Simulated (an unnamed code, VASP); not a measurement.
# Zn64O63 (V_O): VASP beside the unnamed code

One calculation is typed for both programs; each brings its own data sets. How far apart do they land? Of the first pair: The structure shown is the start of the unnamed-code relaxation below; VASP solves that cell, so the two are compared at the walk's first step.

Main program and level: unnamed code; plane waves, with VASP 6.6.1 beside it; HSE06 form with 37.5 % exact exchange.

## (1) The structure

The cell holds 127 atoms: 64 Zn and 63 O. Its edges and angles: a = 15.356 Å, b = 15.356 Å, c = 12.302 Å, α = 125.3°, β = 125.3°, γ = 94.3°. It derives from ZnO (ZnO (P6_3mc)). Nearest the centre at fractional (0.553, 0.387, 0.500): Zn46 at 2.45 Å, Zn8 at 2.45 Å, Zn61 at 2.46 Å, Zn12 at 2.51 Å, O71 at 3.22 Å, O111 at 3.23 Å, O102 at 3.23 Å, O109 at 3.23 Å. The cell carries charge +2.

## (2) the unnamed code: relaxation, HSE06 form with 37.5 % exact exchange

The unnamed code runs on its PAW soft_1 files.

The two programs are compared at the cell with which this relaxation starts, whose forces are those of its first step.

The input, input.yaml:

```yaml
crystal:
  checkpoint: "../qp2.relax.run"
  host: checkpoint
total_charge: 2
basis:
  ecutwfc: 420
  xc_grid: 2
hamiltonian:
  xc: { preset: hse06, exx: 0.375 }
  pseudopotentials: { kind: paw, paw: { folder: soft_1 } }
kpoints:
  mp_grid: { grid: [1, 1, 1] }
scf:
  occupations: { method: fixed }
  max_iter: 100
output:
  forces: true
  charged_corrections:
    epsilon: [5.34, 5.34, 5.37]
    static_epsilon: [10.32, 10.32, 11.31]
    defect_position: [0.553433, 0.386766, 0.5]
relax:
  f_tol: 0.02
  max_steps: 40
  escape_saddle: false
checkpoint:
  read: "../qp2.relax.run"
  write: "../qp2.hrelax.run"
  compress: false
  write_wavefunctions: true
  write_every: 100000
```

On the command line:

```bash
$ dft run input.yaml --threads 32 --pin off --max-ram 84787MiB --backend cuda --events-out ev --progress --plain --runs-dir out --max-vram 78GiB
```

Numbers of over 12 decimals in the logs are rounded to 6 here.

Log:

```text
Warning: checkpoint.read: hamiltonian.xc differs: saved pbesol, current {"exchange":"pbe","correlation":"pbe","exx":{"coeff":0.375,"omega":0.207870}}; the SCF iterates under this deck's functional from the saved state
crystal.checkpoint: the structure is that of <dir>, a `relax` run, at its step 6: its result, under pbesol at a charge of 2 e; 127 atoms read, 0 with a starting moment; this deck's functional is {"exchange":"pbe","correlation":"pbe","exx":{"coeff":0.375,"omega":0.207870}}; crystal.structure_sha256 for this input is
Engine: dft, aarch64-unknown-linux-gnu
Pseudopotentials: kind: paw
Pseudopotential: Zn, paw, valence charge 12, recommended cutoff 420 eV (normal), soft_1/Zn.paw
Pseudopotential: O, paw, valence charge 6, recommended cutoff 420 eV (normal), soft_1/O.paw
Functional definition: unnamed
  parameter a_1 = 0.375
  parameter omega_1 = 0.207870/angstrom
  exchange = pbe_x + (-a_1)*pbe_x_sr(omega_1) + a_1*exact_x_sr(omega_1)
  correlation = pbe_c
davidson cushion auto → on  (no smearing: the cushion is to keep the highest requested band from converging to the state above it; pin scf.eigensolver.cushion to override)
[...]
Crystal: 127 atoms, lattice volume = 1528.459 Å³
Basis set: ecut = 420 eV, 29931 PW (Γ), exchange–correlation on 216×216×180 points (8 copies of the dense FFT grid, shifted against one another)
Bands: 699, of which v1, the nominal top of the filled ones, is band 572 counted from 1 (571 counted from 0)
Symmetry: 1 space group operations
Space group: P1 (ITA 1), of the structure as read, at distance tolerance 1.2e-4 Å
k-points: 1
Non-local potential: Zn, projectors of the file, l = 0: 2, l = 1: 2, l = 2: 3, l = 3: 1
Non-local potential: O, projectors of the file, l = 0: 2, l = 1: 2, l = 2: 1
PAW form: soft (Blöchl's): semilocal exchange-correlation on the pseudo side does not see the compensation charge
PAW frozen core: Zn, regenerated for the run's functional, and the local potential with it (the file was generated under x = pbe(κ = 0.804, μ = 0.219515), c = pbe(β = 0.066725))
PAW frozen core: O, regenerated for the run's functional, and the local potential with it (the file was generated under x = pbe(κ = 0.804, μ = 0.219515), c = pbe(β = 0.066725))
PAW one-centre angular grid: Zn, 590 points (default); XC on 64 Gauss nodes
PAW one-centre angular grid: O, 110 points (default); XC on 96 Gauss nodes
Initial density: read from a saved state, or passed on in memory by an earlier SCF of this step, an earlier step, the calling program or the single point that the run made first
Initial wavefunctions: pseudopotential atomic-orbital guess
[...]
Functional: x = pbe(κ = 0.804, μ = 0.219515), c = pbe(β = 0.066725), warm-up for x = pbe(κ = 0.804, μ = 0.219515) + 0.375 (exact − pbe) at short range (hse, ω = 0.207870 Å⁻¹), c = pbe(β = 0.066725)
iter 1 solved again at ethr=3.19e-4 eV; its pass at ethr=1.00e-1 eV (dr2=3.65e0 eV) is discarded
SCF iter   1: F=—  HF=-248205.584412 eV  |Δ(HF+E_count)|=         —  Δρ=1.81e-2  dr2=3.69e0  Hψ=5266
preconditioner: auto → none  [insulator: Δε(μ)=0.877 eV  Ē_g=12.652 eV  n_scr=472 (ndim 8)  ℏωp=32.1 eV  f_vac=0.043]
SCF iter   2: F=—  HF=-248204.817169 eV  |Δ(HF+E_count)|=   7.67e-1  Δρ=9.85e-3  dr2=1.06e0  Hψ=2198
[...]
SCF iter   9: F=-248204.521387 eV  HF=-248204.521387 eV  |Δ(HF+E_count)|=   1.57e-7  Δρ=2.28e-6  dr2=5.92e-8  Hψ=1704
SCF 1 converged in 9 iterations: F = -248204.521387 eV  dr2 = 5.92e-8
  greatest PAW one-centre occupation: 0.988 electrons in one spin orbital (limit 2), on the Zn atom at site 7 (counted from 0), in its partial waves of l = 2
[...]
Exchange kernel: α = 0.3750, screened, ω = 0.2079 Å⁻¹, Wigner–Seitz truncation, v(0) = 975.9689 eV·Å³, q-mesh 1×1×1, nearest image of the exchange supercell L = 12.30 Å, pair-density grid 60×60×50, without the augmentation charges, whose exchange is taken in its separable form (sized by the pseudopotential files, 72×80×72 at the most), smooth part of the exact exchange by density-matrix convolution of real orbitals (
Frozen-core exchange: fock
[...]
hybrid outer 1: dexx = +2.476e0 eV, tail = 1.19e-2 eV
[...]
hybrid outer 2: dexx = +1.851e-4 eV, tail = 5.91e-6 eV, Δε = 9.20e-3 eV (about 3.03e-4 eV left of the loop's levels), ΔF = 4.92e-3 eV/Å (tail 1.74e-3)
[...]
hybrid outer 3: dexx = +1.704e-7 eV, tail = 1.25e-7 eV, Δε = 1.89e-4 eV (about 3.67e-5 eV left of the loop's levels), ΔF = 1.67e-4 eV/Å (tail 2.23e-4)
[...]
hybrid outer 1: dexx = +1.221e-1 eV, tail = 1.51e-3 eV
[...]
hybrid outer 2: dexx = +7.571e-5 eV, tail = 2.91e-6 eV, Δε = 2.83e-3 eV (about 1.63e-4 eV left of the loop's levels), ΔF = 4.80e-1 eV/Å (tail 1.20e-1)
[...]
hybrid outer 3: dexx = +2.375e-7 eV, tail = 6.96e-8 eV, Δε = 9.00e-5 eV (about 1.55e-5 eV left of the loop's levels), ΔF = 3.00e-2 eV/Å (tail 8.96e-3)
[...]
hybrid outer 4: dexx = +2.192e-9 eV, tail = 5.63e-9 eV, Δε = 3.77e-5 eV (about 1.75e-5 eV left of the loop's levels), ΔF = 1.50e-3 eV/Å (tail 3.98e-3)
[...]
hybrid outer 1: dexx = +1.502e0 eV, tail = 2.20e-2 eV
[...]
hybrid outer 2: dexx = +8.792e-4 eV, tail = 1.96e-5 eV, Δε = 1.16e-2 eV (about 5.15e-4 eV left of the loop's levels), ΔF = 1.92e0 eV/Å (tail 3.70e-1)
[...]
hybrid outer 3: dexx = +6.334e-7 eV, tail = 5.91e-8 eV, Δε = 2.14e-4 eV (about 1.31e-5 eV left of the loop's levels), ΔF = 9.22e-2 eV/Å (tail 2.45e-2)
[...]
hybrid outer 4: dexx = +3.536e-9 eV, tail = 4.98e-10 eV, Δε = 4.83e-6 eV (about 5.60e-7 eV left of the loop's levels), ΔF = 2.45e-3 eV/Å (tail 1.44e-3)
[...]
hybrid outer 1: dexx = +4.123e-1 eV, tail = 6.48e-3 eV
[...]
hybrid outer 2: dexx = +2.900e-4 eV, tail = 6.45e-6 eV, Δε = 1.24e-2 eV (about 5.53e-4 eV left of the loop's levels), ΔF = 8.63e-1 eV/Å (tail 2.56e-1)
[...]
hybrid outer 3: dexx = +2.071e-7 eV, tail = 5.57e-8 eV, Δε = 7.37e-5 eV (about 7.60e-6 eV left of the loop's levels), ΔF = 4.25e-2 eV/Å (tail 1.18e-2)
[...]
Frozen-core exchange: fock
[...]
SCF 16 converged in 4 iterations: F = -248197.587189 eV  dr2 = 2.73e-10
[...]
hybrid outer 4: dexx = +2.191e-9 eV, tail = 6.75e-10 eV, Δε = 3.07e-5 eV (about 5.35e-6 eV left of the loop's levels), ΔF = 1.09e-3 eV/Å (tail 1.05e-3)
relax step   4: F+E_penalty+E_count = -248197.58718945 eV  Δ(F+E_penalty+E_count) = -3.613e-3 eV  max|allowed force component| = 1.520e-2 eV/Å  Δτ_max = 0.0311 Å  (20 SCF iters, dr2 threshold 7.90e-7 eV, accepted)
[...]
Frozen-core exchange: fock
iter 1 solved again at ethr=1.00e-12 eV; its pass at ethr=1.00e-1 eV (dr2=7.33e-10 eV) is discarded
[...]
SCF iter   2: F=-248197.587189 eV  HF=-248197.587189 eV  |Δ(HF+E_count)|=  1.16e-10  Δρ=8.45e-8  dr2=1.55e-10 sched 1.00e-12)  Hψ=1542
SCF 17 converged in 2 iterations: F = -248197.587189 eV  dr2 = 1.55e-10
[...]
hybrid outer 1: dexx = +3.683e-11 eV, tail = 2.55e-10 eV
[...]
Frozen-core exchange: fock
SCF iter   1: F=—  HF=-248197.587189 eV  |Δ(HF+E_count)|=         —  Δρ=1.20e-7  dr2=2.00e-10 sched 1.00e-12)  Hψ=2429  reapply=1
SCF iter   2: F=-248197.587189 eV  HF=-248197.587189 eV  |Δ(HF+E_count)|=  1.46e-10  Δρ=6.50e-8  dr2=6.27e-11 sched 1.00e-12)  Hψ=1542
SCF 18 converged in 2 iterations: F = -248197.587189 eV  dr2 = 6.27e-11
[...]
hybrid outer 2: dexx = +2.728e-11 eV, tail = 1.34e-10 eV, Δε = 4.01e-6 eV (about 5.81e-6 eV left of the loop's levels), ΔF = 2.28e-5 eV/Å (tail 4.04e-4)
relax step   5: F+E_penalty+E_count = -248197.58718945 eV  Δ(F+E_penalty+E_count) = -1.455e-10 eV  max|allowed force component| = 1.521e-2 eV/Å  Δτ_max = 0.0000 Å  (4 SCF iters, accepted)
hybrid SCF converged: 2 outer / 4 inner (+0 warm-up), last move |dexx| = 2.73e-11 eV, tail = 1.34e-10 eV
Stability not checked: this state was not tested for a lower state beside it, because the functional holds exact exchange (a hybrid, or Hartree-Fock), whose exchange loop this test does not read (fock_operator; see scf.lower_state_search)
Free energy (F): -248197.587189 eV
Frozen-core exchange: fock
Harris-Foulkes:  -248197.587189 eV  (|F-HF|=1.16e-10)
Internal energy: -248197.587189 eV  (E = F + TS)
E sigma→0 (E₀):  -248197.587189 eV
Fermi energy:    5.174476 eV
--- Per-component energies (eV) ---
  E_band       = -1612.800777
  E_kinetic    = 19985.555571
  E_local      = -145199.576663  (includes V_loc(G=0)·N_el)
  E_nonlocal   = 56591.064980
  E_hartree    = 55278.238381
  E_xc         = -6640.085846
  E_vxc        = -6221.142203  (∫ρ·V_xc dr)
  E_exx        = -5877.205348  (= α·E_x^exact, valence–valence)
  E_paw        = -129145.871343  (= ΣΔE_a)
  E_vpaw       = -25570.802428  (= ΣTr[D̂ρ^β])
  E_aug_tail   = 0.033965  (compensation charges beyond the density's cutoff)
  E_ewald      = -93246.870774
  E_core_change = 57.129888  (= ΣΔE_core)
  E_smearing   = -0.000000  (= −TS)
  E_closure    = -0.000001  (closes the sum)
  E_deformation_potential = 27.816067  (in the stress; not in F)
  Σ components = -248197.587189   (vs F -248197.587189, Δ=2.91e-11)
--- Forces (eV/Å), atoms counted from 1 ---
  atom   1  Zn    -0.00040442    -0.00027435    -0.00142616
  atom   2  Zn     0.00117729    -0.00004803    -0.00257111
  atom   3  Zn    -0.00072953    -0.00077283    -0.00153676
  atom   4  Zn     0.00000874     0.00022180     0.00277989
  atom   5  Zn     0.00012787    -0.00129325     0.00195166
  atom   6  Zn    -0.00084065     0.00073655    -0.00049222
  [... 121 more lines of this table ...]
  max |Σ_I F_I| component: 7.64e-6 eV/Å
--- Charged-cell corrections in eV (Makov–Payne, q = +2.000 e, ε = [10.320, 10.320, 11.310]) ---
  F (periodic)     = -248197.587189  (uncorrected; the corrections below are reported, never added to it)
  E_corr1          = +0.676822  (monopole, q²α_M/2ε̄L, of the cell on which ε is isotropic)
  F Makov-Payne    = -248196.910367  (F + E_corr1; no measured alignment; for a localised charge, not one spread in a band: unchecked)
  no potential alignment in this run, which stands beside a crystal: run the host's input off dft write-host-input, and read the two finished runs by dft place-levels (neither reads a slab, a wire or a sheet, whose cell leaves a vacuum)
--- Band table (eV) ---
  k-point 0: bands = ["-15.0550", "-14.8323", "-14.8253", "-14.7762", "-14.7172", "-14.6880", "-14.6766", "-14.6585", "-14.6410", "-14.5730", "-14.5477", "-14.5239", "-14.5030", "-14.4979", "-14.4606"
  guard bands above this table: 64 of the run's 699 bands. The solve was not asked for them (output.publish_guard_bands: true or output.eigenvalues: true publishes all)
--- Relaxed structure (5 steps of the walk, 5 accepted, 0 SCFs on fresh bases) ---
  F+E_penalty+E_count = -248197.58718945 eV   max|allowed force component| = 1.521e-2 eV/Å
  atoms:
    - { symbol: Zn, position: [0.206875, 0.039810, -0.0021714] }
    - { symbol: Zn, position: [0.206575, 0.291985, 0.250841] }
    - { symbol: Zn, position: [0.457000, 0.039284, 0.248556] }
    - { symbol: Zn, position: [0.460527, 0.291518, -0.00148779] }
    - { symbol: Zn, position: [0.157756, 0.078227, 0.241255] }
    - { symbol: Zn, position: [0.162351, 0.333795, -0.00312583] }
  [... 121 more lines of this table ...]
```

Elapsed: 65 s, on 1 × NVIDIA GB200 (shared by up to 2 runs) with 32 threads of Arm Neoverse V2, shared host; peak memory 3.2 GiB.

In the SCF lines HF is the Harris–Foulkes energy and dr2 the Hartree energy of the density residual, in eV; the loop may stop once dr2 is under the threshold and the program's other checks hold. Hψ counts applications of the Hamiltonian.

## (3) VASP: single point, HSE06 form with 37.5 % exact exchange, start cell, pair 1

The same cell, functional and mesh now go to VASP, with its own data sets.

Lines of VASP's logs that name or quote its potential files are left out.

The run reads the wave functions of an earlier VASP run, which isn't shown here.

The input, INCAR:

```
SYSTEM = Zn64O63
PREC = Accurate
ENCUT = 520
EDIFF = 1E-06
NELM = 100
ISMEAR = 0
SIGMA = 0.01
LREAL = Auto
ALGO = Normal
LHFCALC = .TRUE.
AEXX = 0.375
GGA = PE
HFSCREEN = 0.208
LASPH = .TRUE.
NELECT = 1144
NBANDS = 663
PRECFOCK = Fast
LORBIT = 11
LWAVE = .FALSE.
LCHARG = .FALSE.
ISIF = 2
```

The input, POSCAR:

```
Zn64O63
1.0
   -9.7495210629      5.6288886101     10.4442980571
    9.7495210629     -5.6288886101     10.4442980571
    3.2498403543      5.6288886101    -10.4442980571
Zn O
64 63
Direct
    0.2066692862      0.0391838513      0.9972007162
    0.2064091655      0.2919567715      0.2507667220
    0.4569026639      0.0386464638      0.2479499127
    0.4603541786      0.2913682428      0.9980097299
    0.1590197208      0.0792549765      0.2426790143
    0.1626206595      0.3338566066      0.9967787731
    0.4167024066      0.0823524749      0.9971542300
    0.3834795777      0.3210480930      0.1903715282
[... 3 atom lines left out ...]
    0.4336767780      0.2666930130      0.5006435875
    0.1637118662      0.0805699359      0.7420653747
[... 1 atom line left out ...]
    0.4169332164      0.0780719538      0.5005584395
    0.4168859001      0.3371174764      0.7584076936
[... 2 atom lines left out ...]
    0.4596712329      0.5460769350      0.2512695081
[... 7 atom lines left out ...]
    0.4562808715      0.5418218382      0.7505034947
[... 3 atom lines left out ...]
    0.4166274162      0.5862047037      0.5005484843
[... 2 atom lines left out ...]
    0.7093035738      0.2910624632      0.2463661074
[... 2 atom lines left out ...]
    0.6666687451      0.0793702950      0.2464362931
[... 4 atom lines left out ...]
    0.7095280218      0.2912730399      0.7532018467
[... 3 atom lines left out ...]
    0.6939247077      0.3205228291      0.5004828863
[... 1 atom line left out ...]
    0.9207632158      0.3334477056      0.7545124283
    0.7100304616      0.5425496954      0.0039562735
[... 2 atom lines left out ...]
    0.9627792062      0.7937805154      0.0029713138
[... 2 atom lines left out ...]
    0.9200635820      0.5856413921      0.0038328604
[... 1 atom line left out ...]
    0.7086253196      0.5418073090      0.5004540319
    0.7088801921      0.7953268573      0.7496326436
    0.9635756995      0.5453056281      0.7547856520
[... 1 atom line left out ...]
    0.6936651438      0.6312254172      0.8107344185
[... 5 atom lines left out ...]
    0.3024902994      0.1348716233      0.9976004399
    0.3023599606      0.3881470591      0.2518944893
[... 2 atom lines left out ...]
    0.2601720532      0.1777726633      0.2475058771
[... 8 atom lines left out ...]
    0.2615039086      0.4282935512      0.5006033188
[... 4 atom lines left out ...]
    0.0118496650      0.6783726296      0.9996062321
[... 2 atom lines left out ...]
    0.2624441240      0.9290646281      0.0002367363
[... 8 atom lines left out ...]
    0.5513433918      0.1343124984      0.2470433597
[... 3 atom lines left out ...]
    0.5126999613      0.1792754861      0.0014551309
    0.5120170156      0.4292147132      0.2499454441
[... 1 atom line left out ...]
    0.7627205010      0.4293198271      0.0007683123
[... 2 atom lines left out ...]
    0.8047681971      0.3877234324      0.7538790990
    0.5128995189      0.1772224363      0.5005448300
    0.5132415486      0.4308520886      0.7536547978
[... 1 atom line left out ...]
    0.7627700779      0.4289218160      0.5005971012
[... 2 atom lines left out ...]
    0.8054552104      0.6378324911      0.0034590105
[... 5 atom lines left out ...]
    0.5510769094      0.6368962592      0.7493606381
[... 3 atom lines left out ...]
    0.5124403973      0.6787565781      0.5004851669
[... 1 atom line left out ...]
    0.7625993414      0.6797427973      0.7510558540
    0.7630077390      0.9294008467      0.5005620938
```

The input, KPOINTS:

```
Automatic mesh
0
Gamma
1 1 1
0 0 0
```

The projector-augmented-wave data sets are Zn and O (PBE family, release 64).

On the command line:

```bash
$ export OMP_NUM_THREADS=3
$ mpirun -np 1 vasp_gam
```

Log:

```text
[banner, memory and clock lines left out]
running    1 mpi-ranks, on    1 nodes
[...]
Offloading initialized ...    1 GPUs detected
[...]
LDA part: xc-table for (Slater+PW92), standard interpolation
 found WAVECAR, reading the header
 POSCAR, INCAR and KPOINTS ok, starting setup
[...]
reading WAVECAR
 the WAVECAR file was read successfully
 initial charge from wavefunction
 entering main loop
       N       E                     dE             d eps       ncg     rms          rms(c)
DAV:   1    -0.800696228190E+03   -0.80070E+03   -0.93690E+01  1613   0.680E+01    0.198E+01
DAV:   2    -0.801242695870E+03   -0.54647E+00   -0.45093E+01  1588   0.203E+01    0.743E+00
DAV:   3    -0.801246557211E+03   -0.38613E-02   -0.43707E+00  1652   0.745E+00    0.389E+00
DAV:   4    -0.801285878795E+03   -0.39322E-01   -0.80154E-01  1444   0.163E+00    0.220E+00
[...]
DAV:  14    -0.801248399654E+03    0.82119E-06   -0.20554E-05  1325   0.132E-02    0.148E-02
DAV:  15    -0.801248398209E+03    0.14446E-05   -0.21178E-06   996   0.144E-02    0.925E-03
DAV:  16    -0.801248397892E+03    0.31751E-06   -0.71144E-06  1380   0.103E-02
   1 F= -.80124840E+03 E0= -.80124840E+03  d E =-.548252E-14
```

Parts of OUTCAR (step 3):

```text
  FREE ENERGIE OF THE ION-ELECTRON SYSTEM (eV)
  ---------------------------------------------------
  free  energy   TOTEN  =      -801.2483978920 eV

  energy  without entropy=     -801.2483978920  energy(sigma->0) =     -801.24839789
```

The run ends at a pressure of -1.06 GPa, with forces up to 0.15 eV/Å.

## (4) Differences

Known differences besides the potentials themselves: exact exchange at q = 0 is treated differently, which shows on coarse meshes; VASP keeps PBE cores, the unnamed code makes them for the functional; fixed occupations in the unnamed code, narrow Gaussian smearing in VASP; the cutoff is 420 eV in the unnamed code and 520 eV in VASP (PREC = Accurate, projectors in real space); VASP takes a coarser grid for exact exchange (PRECFOCK = Fast). Total energies have different zeros and are not compared.

Forces on 7 of the 127 atoms, those with the largest forces and the largest differences (eV/Å; atoms numbered as in POSCAR):

| atom | unnamed code x, y, z | VASP x, y, z |
| --- | --- | --- |
| O67 | 0.151, 0.000, 0.114 | 0.117, 0.002, 0.095 |
| O68 | -0.164, 0.008, 0.105 | -0.132, 0.013, 0.076 |
| O97 | 0.081, 0.130, 0.106 | 0.073, 0.106, 0.079 |
| O107 | -0.069, -0.133, 0.106 | -0.054, -0.112, 0.081 |
| O111 | -0.018, 0.009, -0.165 | 0.000, -0.002, -0.132 |
| O114 | 0.076, -0.132, 0.112 | 0.049, -0.097, 0.086 |
| O120 | -0.090, 0.138, 0.104 | -0.083, 0.104, 0.078 |

The forces differ by 8.9 meV/Å r.m.s., which is 27.0 % of the r.m.s. force of 0.033 eV/Å (both taken over all components). The cell carries a charge of +2 e against a uniform background, so its pressure also hangs on how the neutralising background is counted, and in a defect's cell a gap may be the spacing between its levels.

(Part 1 of 2 ends here.)

[Lines on the potential files, build, host, timing and source positions are cut from VASP's logs without a mark.]

[Logs are printed without paths, hosts, clocks, repeated set-up lines and the standing remarks that a program may print on its own settings, such as how far it seeks lower states.]

[Hosts, paths, dates, database ids (printed as entryN), source tags and the programs' standing remarks are cut or masked in the printed files.]

[VASP runs that did not converge can be left out without a line of their own.]
